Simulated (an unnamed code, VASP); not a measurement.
## Cross-check of Te (Tellurium) between VASP and the unnamed code

Aim: how closely do two programs agree when they are given the same cell, functional and k mesh? The cell is taken from a series of runs on this material, whose earlier steps may have relaxed, scaled, displaced or heated it; both programs get it as it stands.

Calculated with the unnamed code; plane waves, with VASP 6.6.1 beside it; PBEsol.

## 1. The structure

Symmetry: P3_121, No. 152, trigonal system. The conventional cell has a = 4.403 Å, b = 4.403 Å, c = 5.956 Å, α = 90.00°, β = 90.00°, γ = 120.00°. Nearest to Te lie 2 Te at 2.90 Å.

As a file:

```cif
data_structure
_symmetry_space_group_name_H-M 'P3_121'
_symmetry_Int_Tables_number 152
_cell_length_a 4.4029
_cell_length_b 4.4029
_cell_length_c 5.9560
_cell_angle_alpha 90.000
_cell_angle_beta 90.000
_cell_angle_gamma 120.000
_cell_volume 99.99
loop_
_atom_site_label
_atom_site_type_symbol
_atom_site_symmetry_multiplicity
_atom_site_Wyckoff_symbol
_atom_site_fract_x
_atom_site_fract_y
_atom_site_fract_z
_atom_site_occupancy
Te1 Te 3 a 0.27645 0.00000 0.33333 1
```

## 2. VASP: zone-centre phonons, PBEsol

Second derivatives magnify differences that forces hide, and they need a tight electronic threshold.

Lines of VASP's logs that name or quote its potential files are left out.

File INCAR:

```
SYSTEM = Te
PREC = Accurate
ENCUT = 500
EDIFF = 1E-08
NELM = 120
ISMEAR = 1
SIGMA = 0.2
LREAL = .FALSE.
ALGO = Normal
GGA = PS
NBANDS = 15
LORBIT = 11
LWAVE = .FALSE.
LCHARG = .FALSE.
ISIF = 2
IBRION = 8
LASPH = .TRUE.
GGA_COMPAT = .FALSE.
KPAR = 2
```

File POSCAR:

```
Te
1.0
    4.4029203701      0.0000000000      0.0000000000
   -2.2014601851      3.8130408913      0.0000000000
    0.0000000000      0.0000000000      5.9559820303
Te
3
Direct
    0.2764513378      0.0000000000      0.3333333333
    0.0000000000      0.2764513378      0.6666666667
    0.7235486622      0.7235486622      0.0000000000
```

File KPOINTS:

```
Automatic mesh
0
Gamma
12 12 8
0 0 0
```

PAW data sets: Te (PBE family, release 64).

Command:

```
$ mpirun -np 2 vasp_std
```

Numbers of over 12 decimals in the logs are rounded to 6 here.

The program printed:

```text
[banner, memory and clock lines left out]
running    2 mpi-ranks, on    1 nodes
 distrk:  each k-point on    1 cores,    2 groups
 distr:  one band on    1 cores,    1 groups

 POSCAR found type information on POSCAR Te
 POSCAR found :  1 types and       3 ions
|                                                                             |
|               ----> ADVICE to this user running VASP <----                  |
|                                                                             |
|     You enforced a specific xc type in the INCAR file but a different       |
|     [... a line on the potential file left out ...]
|     I HOPE YOU KNOW WHAT YOU ARE DOING!                                     |
|                                                                             |

 LDA part: xc-table for (Slater+PW92), standard interpolation
 POSCAR, INCAR and KPOINTS ok, starting setup
 FFT: planning ... GRIDC
 FFT: planning ... GRID_SOFT
 FFT: planning ... GRID
 WAVECAR not read
 entering main loop
       N       E                     dE             d eps       ncg     rms          rms(c)
DAV:   1     0.725165119919E+02    0.72517E+02   -0.64043E+03  3930   0.932E+02
DAV:   2    -0.575622614299E+01   -0.78273E+02   -0.74400E+02  5339   0.139E+02
DAV:   3    -0.105116626198E+02   -0.47554E+01   -0.47260E+01  4609   0.391E+01
DAV:   4    -0.105945501873E+02   -0.82888E-01   -0.82873E-01  5943   0.606E+00
DAV:   5    -0.105955710822E+02   -0.10209E-02   -0.10209E-02  4995   0.586E-01    0.128E+01
DAV:   6    -0.105738288766E+02    0.21742E-01   -0.14863E-02  5050   0.728E-01    0.803E+00
DAV:   7    -0.105665047441E+02    0.73241E-02   -0.32086E-02  4504   0.106E+00    0.271E-01
DAV:   8    -0.105659455722E+02    0.55917E-03   -0.56083E-03  4497   0.428E-01    0.127E-01
DAV:   9    -0.105659630677E+02   -0.17496E-04   -0.15052E-04  5618   0.852E-02    0.795E-02
DAV:  10    -0.105659645354E+02   -0.14677E-05   -0.15650E-05  5368   0.253E-02    0.919E-03
DAV:  11    -0.105659629233E+02    0.16121E-05   -0.44048E-06  4987   0.124E-02    0.326E-03
DAV:  12    -0.105659630475E+02   -0.12417E-06   -0.37656E-07  5274   0.369E-03    0.155E-03
DAV:  13    -0.105659630241E+02    0.23343E-07   -0.45996E-08  4994   0.136E-03    0.566E-04
DAV:  14    -0.105659630255E+02   -0.14101E-08   -0.36159E-09  3302   0.367E-04
   1 F= -.10565963E+02 E0= -.10566741E+02  d E =0.233293E-02
 Linear response reoptimize wavefunctions to high precision
DAV:   1    -0.105659630300E+02   -0.45160E-08   -0.13083E-09  4289   0.227E-04
DAV:   2    -0.105659630300E+02    0.21146E-10   -0.12848E-10  2665   0.821E-05
 Linear response DOF=           3
 Linear response progress:
  Degree of freedom:   1/  3
       N       E                     dE             d eps       ncg     rms          rms(c)
RMM:   1    -0.464403849065E-01   -0.46440E-01    0.38950E-02 21704   0.104E+00
RMM:   2    -0.450521710662E-01    0.13882E-02   -0.23268E-03 15049   0.275E-01    0.963E-02
RMM:   3    -0.449830396694E-01    0.69131E-04   -0.84993E-05 15971   0.583E-02    0.664E-02
RMM:   4    -0.449125933563E-01    0.70446E-04   -0.20289E-05 16326   0.242E-02    0.162E-02
RMM:   5    -0.449122960103E-01    0.29735E-06   -0.57242E-07 16534   0.574E-03    0.839E-03
RMM:   6    -0.449187673070E-01   -0.64713E-05   -0.29114E-07 16365   0.250E-03    0.160E-03
RMM:   7    -0.449180580019E-01    0.70931E-06    0.79694E-08 16682   0.661E-04    0.508E-04
RMM:   8    -0.449172363843E-01    0.82162E-06    0.94572E-08 16632   0.214E-04    0.138E-04
RMM:   9    -0.449173205378E-01   -0.84153E-07   -0.14487E-07 17258   0.564E-05    0.736E-05
RMM:  10    -0.449173057711E-01    0.14767E-07   -0.23163E-08 16639   0.294E-05    0.190E-05
RMM:  11    -0.449172959873E-01    0.97838E-08   -0.27194E-08 17743   0.138E-05    0.154E-05
 first order change of Fermi-energy   0.22088E+00
 force on displaced ion       1 direction 1 :  -2.822   0.000   0.000
 Linear response progress:
  Degree of freedom:   2/  3
       N       E                     dE             d eps       ncg     rms          rms(c)
RMM:   1    -0.475694698807E-01   -0.47569E-01    0.34025E-02 39693   0.103E+00
RMM:   2    -0.464196908793E-01    0.11498E-02   -0.23804E-03 27434   0.273E-01    0.733E-02
RMM:   3    -0.462877824351E-01    0.13191E-03   -0.10442E-04 29006   0.609E-02    0.474E-02
RMM:   4    -0.462011409832E-01    0.86641E-04   -0.32400E-05 29302   0.271E-02    0.141E-02
RMM:   5    -0.462045794233E-01   -0.34384E-05   -0.16891E-06 29868   0.724E-03    0.716E-03
RMM:   6    -0.462166977956E-01   -0.12118E-04   -0.30637E-07 29858   0.240E-03    0.102E-03
RMM:   7    -0.462163232857E-01    0.37451E-06    0.12530E-07 30592   0.496E-04    0.618E-04
RMM:   8    -0.462159908045E-01    0.33248E-06    0.44814E-08 30204   0.194E-04    0.112E-04
RMM:   9    -0.462160686637E-01   -0.77859E-07   -0.71771E-08 31354   0.525E-05    0.205E-05
RMM:  10    -0.462160601920E-01    0.84717E-08   -0.20396E-08 30769   0.222E-05    0.663E-06
 first order change of Fermi-energy   0.62607E-04
 force on displaced ion       1 direction 2 :  -0.001  -2.324  -0.580
 Linear response progress:
  Degree of freedom:   3/  3
       N       E                     dE             d eps       ncg     rms          rms(c)
RMM:   1    -0.570161359907E-01   -0.57016E-01    0.45858E-02 41790   0.106E+00
RMM:   2    -0.543483380778E-01    0.26678E-02   -0.29226E-03 27507   0.298E-01    0.225E-01
RMM:   3    -0.541282814101E-01    0.22006E-03   -0.41364E-04 28834   0.889E-02    0.155E-01
RMM:   4    -0.540888962043E-01    0.39385E-04   -0.15224E-05 29374   0.235E-02    0.755E-02
RMM:   5    -0.540782733648E-01    0.10623E-04   -0.65854E-06 29709   0.143E-02    0.399E-03
RMM:   6    -0.540798171993E-01   -0.15438E-05   -0.45404E-07 30006   0.310E-03    0.255E-03
RMM:   7    -0.540814681937E-01   -0.16510E-05   -0.18700E-07 29818   0.122E-03    0.599E-04
RMM:   8    -0.540816730017E-01   -0.20481E-06   -0.18293E-08 30724   0.324E-04    0.259E-04
RMM:   9    -0.540818994549E-01   -0.22645E-06   -0.13090E-07 29763   0.148E-04    0.408E-05
RMM:  10    -0.540819904724E-01   -0.91017E-07   -0.12136E-07 31521   0.439E-05    0.951E-06
RMM:  11    -0.540820024550E-01   -0.11983E-07   -0.26037E-08 31537   0.157E-05    0.401E-06
RMM:  12    -0.540819997250E-01    0.27299E-08   -0.20492E-09 30155   0.828E-06    0.110E-06
 first order change of Fermi-energy   0.12032E-04
 force on displaced ion       1 direction 3 :  -0.001  -0.581  -4.829
 Linear response finished
```

From OUTCAR (step 2):

```text
ion  position               nearest neighbor table
   1  0.276  0.000  0.333-   3 2.90   2 2.90   3 3.42   3 3.42   2 3.42   2 3.42
   2  0.000  0.276  0.667-   3 2.90   1 2.90   3 3.42   3 3.42   1 3.42   1 3.42
   3  0.724  0.724  0.000-   2 2.90   1 2.90   1 3.42   2 3.42   2 3.42   1 3.42

  LATTYP: Found a hexagonal cell.
 ALAT       =     4.4029203701
 C/A-ratio  =     1.3527344421

 Subroutine GETGRP returns: Found  6 space group operations
 (whereof  2 operations were pure point group operations)

The static configuration has the point symmetry C_2 .
 The point group associated with its full space group is D_3 .

 Found    131 irreducible k-points:

   k-points           NKPTS =    131   k-points in BZ     NKDIM =    131   number of bands    NBANDS=     15

   dimension x,y,z NGX =    32 NGY =   32 NGZ =   48
   dimension x,y,z NGXF=    64 NGYF=   64 NGZF=   96

   ENCUT  =  500.0 eV  36.75 Ry    6.06 a.u.   8.03  8.03 10.86*2*pi/ulx,y,z

   NELECT =      18.0000    total number of electrons

 k-points in reciprocal lattice and weights: Automatic mesh
   0.00000000  0.00000000  0.00000000       0.001
   0.08333333  0.00000000  0.00000000       0.005
   0.16666667  0.00000000  0.00000000       0.005
   0.25000000  0.00000000  0.00000000       0.005
   0.33333333  0.00000000  0.00000000       0.005
   0.41666667  0.00000000  0.00000000       0.005
   0.50000000  0.00000000  0.00000000       0.003
   0.08333333  0.08333333  0.00000000       0.005
   0.16666667  0.08333333  0.00000000       0.010
[...]
0.33333333  0.25000000  0.50000000       0.010
   0.33333333  0.33333333  0.50000000       0.002

 average (electrostatic) potential at core
       1 -88.7011       2 -88.7011       3 -88.7011

  Total       -0.6520135     -0.6520135     -0.6415862      0.0000000      0.0000000      0.0000000
  in kB      -10.4472378    -10.4472378    -10.2801618      0.0000000      0.0000000      0.0000000
  external PRESSURE =     -10.3915458 kB  Pullay stress =       0.0000000 kB

  energy-cutoff  :      500.00
  volume of cell :       99.99
      direct lattice vectors                 reciprocal lattice vectors
     4.402920370  0.000000000  0.000000000     0.227121982  0.131128937  0.000000000
    -2.201460185  3.813040891  0.000000000     0.000000000  0.262257875  0.000000000
     0.000000000  0.000000000  5.955982030     0.000000000  0.000000000  0.167898425

 POSITION                                       TOTAL-FORCE (eV/Angst)
 -----------------------------------------------------------------------------------
      1.21719      0.00000      1.98533         0.020930     -0.000000     -0.000000
     -0.60860      1.05412      3.97065        -0.010465      0.018126     -0.000000
      1.59286      2.75892      0.00000        -0.010465     -0.018126      0.000000
 -----------------------------------------------------------------------------------
    total drift:                                0.000000      0.000000     -0.000000

 Eigenvectors and eigenvalues of the dynamical matrix
 ----------------------------------------------------

   1 f  =    3.817346 THz    23.985093 2PiTHz  127.332962 cm-1    15.787268 meV
             X         Y         Z           dx          dy          dz
      1.217193  0.000000  1.985327     0.150988   -0.064426   -0.307223
     -0.608597  1.054120  3.970655    -0.131287   -0.098545    0.777141
      1.592864  2.758921  0.000000    -0.019697    0.162973   -0.469918

   2 f  =    3.817346 THz    23.985093 2PiTHz  127.332962 cm-1    15.787268 meV
             X         Y         Z           dx          dy          dz
      1.217193  0.000000  1.985327    -0.064427   -0.150986   -0.719990
     -0.608597  1.054120  3.970655    -0.098546    0.131290    0.093932
      1.592864  2.758921  0.000000     0.162971    0.019700    0.626057

   3 f  =    3.098082 THz    19.465823 2PiTHz  103.340888 cm-1    12.812631 meV
             X         Y         Z           dx          dy          dz
      1.217193  0.000000  1.985327     0.577350   -0.000000    0.000000
     -0.608597  1.054120  3.970655    -0.288675    0.500000   -0.000000
      1.592864  2.758921  0.000000    -0.288675   -0.500000    0.000000

   4 f  =    2.595162 THz    16.305886 2PiTHz   86.565300 cm-1    10.732724 meV
             X         Y         Z           dx          dy          dz
      1.217193  0.000000  1.985327    -0.000000    0.577350   -0.000112
     -0.608597  1.054120  3.970655    -0.500000   -0.288675   -0.000112
      1.592864  2.758921  0.000000     0.500000   -0.288675   -0.000112

   5 f  =    2.432808 THz    15.285785 2PiTHz   81.149747 cm-1    10.061282 meV
             X         Y         Z           dx          dy          dz
      1.217193  0.000000  1.985327    -0.539236   -0.124449    0.052184
     -0.608597  1.054120  3.970655     0.162045    0.529279    0.169815
      1.592864  2.758921  0.000000     0.377550   -0.404913   -0.221999

   6 f  =    2.432808 THz    15.285785 2PiTHz   81.149747 cm-1    10.061282 meV
             X         Y         Z           dx          dy          dz
      1.217193  0.000000  1.985327     0.124394   -0.539475    0.226214
     -0.608597  1.054120  3.970655    -0.529334    0.161806   -0.158300
      1.592864  2.758921  0.000000     0.404857    0.377311   -0.067914

   7 f/i=    0.000502 THz     0.003153 2PiTHz    0.016737 cm-1     0.002075 meV
             X         Y         Z           dx          dy          dz
      1.217193  0.000000  1.985327     0.000000    0.000112    0.577350
     -0.608597  1.054120  3.970655    -0.000097   -0.000056    0.577350
      1.592864  2.758921  0.000000     0.000097   -0.000056    0.577350

   8 f/i=    0.000518 THz     0.003252 2PiTHz    0.017267 cm-1     0.002141 meV
             X         Y         Z           dx          dy          dz
      1.217193  0.000000  1.985327    -0.274415   -0.507893   -0.000045
     -0.608597  1.054120  3.970655    -0.274242   -0.508000    0.000044
      1.592864  2.758921  0.000000    -0.274421   -0.508096    0.000002

   9 f/i=    0.000518 THz     0.003252 2PiTHz    0.017267 cm-1     0.002141 meV
             X         Y         Z           dx          dy          dz
      1.217193  0.000000  1.985327    -0.508100    0.274303    0.000024
     -0.608597  1.054120  3.970655    -0.507993    0.274476    0.000027
      1.592864  2.758921  0.000000    -0.507897    0.274297   -0.000051

 ELASTIC MODULI CONTR FROM IONIC RELAXATION (kBar)
 Direction    XX          YY          ZZ          XY          YZ          ZX
 --------------------------------------------------------------------------------
 XX        -244.6845    -87.9712   -202.1166      0.0000   -112.0052      0.0000
 YY         -87.9712   -244.6845   -202.1166      0.0000    112.0052     -0.0000
 ZZ        -202.1166   -202.1166   -245.6061      0.0000     -0.0000     -0.0000
 XY           0.0000      0.0000      0.0000    -78.7289     -0.0000   -108.9406
 YZ        -112.0052    112.0052     -0.0000     -0.0000   -181.8917      0.0000
 ZX           0.0000     -0.0000     -0.0000   -108.9406      0.0000   -175.0812
 --------------------------------------------------------------------------------
```

The gap is under twice the smearing width, so the edge states are partly filled and the run can't tell a small gap from a semimetal. Methfessel-Paxton smearing is not meant for a cell with a gap.

[end of part 1 of 2]

[Lines on the potential files, build, host, timing and source positions are cut from VASP's logs without a mark.]

[Logs are printed without paths, hosts, clocks, repeated set-up lines and the standing remarks that a program may print on its own settings, such as how far it seeks lower states.]

[Hosts, paths, dates, database ids (printed as entryN), source tags and the programs' standing remarks are cut or masked in the printed files.]

[VASP runs that did not converge can be left out without a line of their own.]
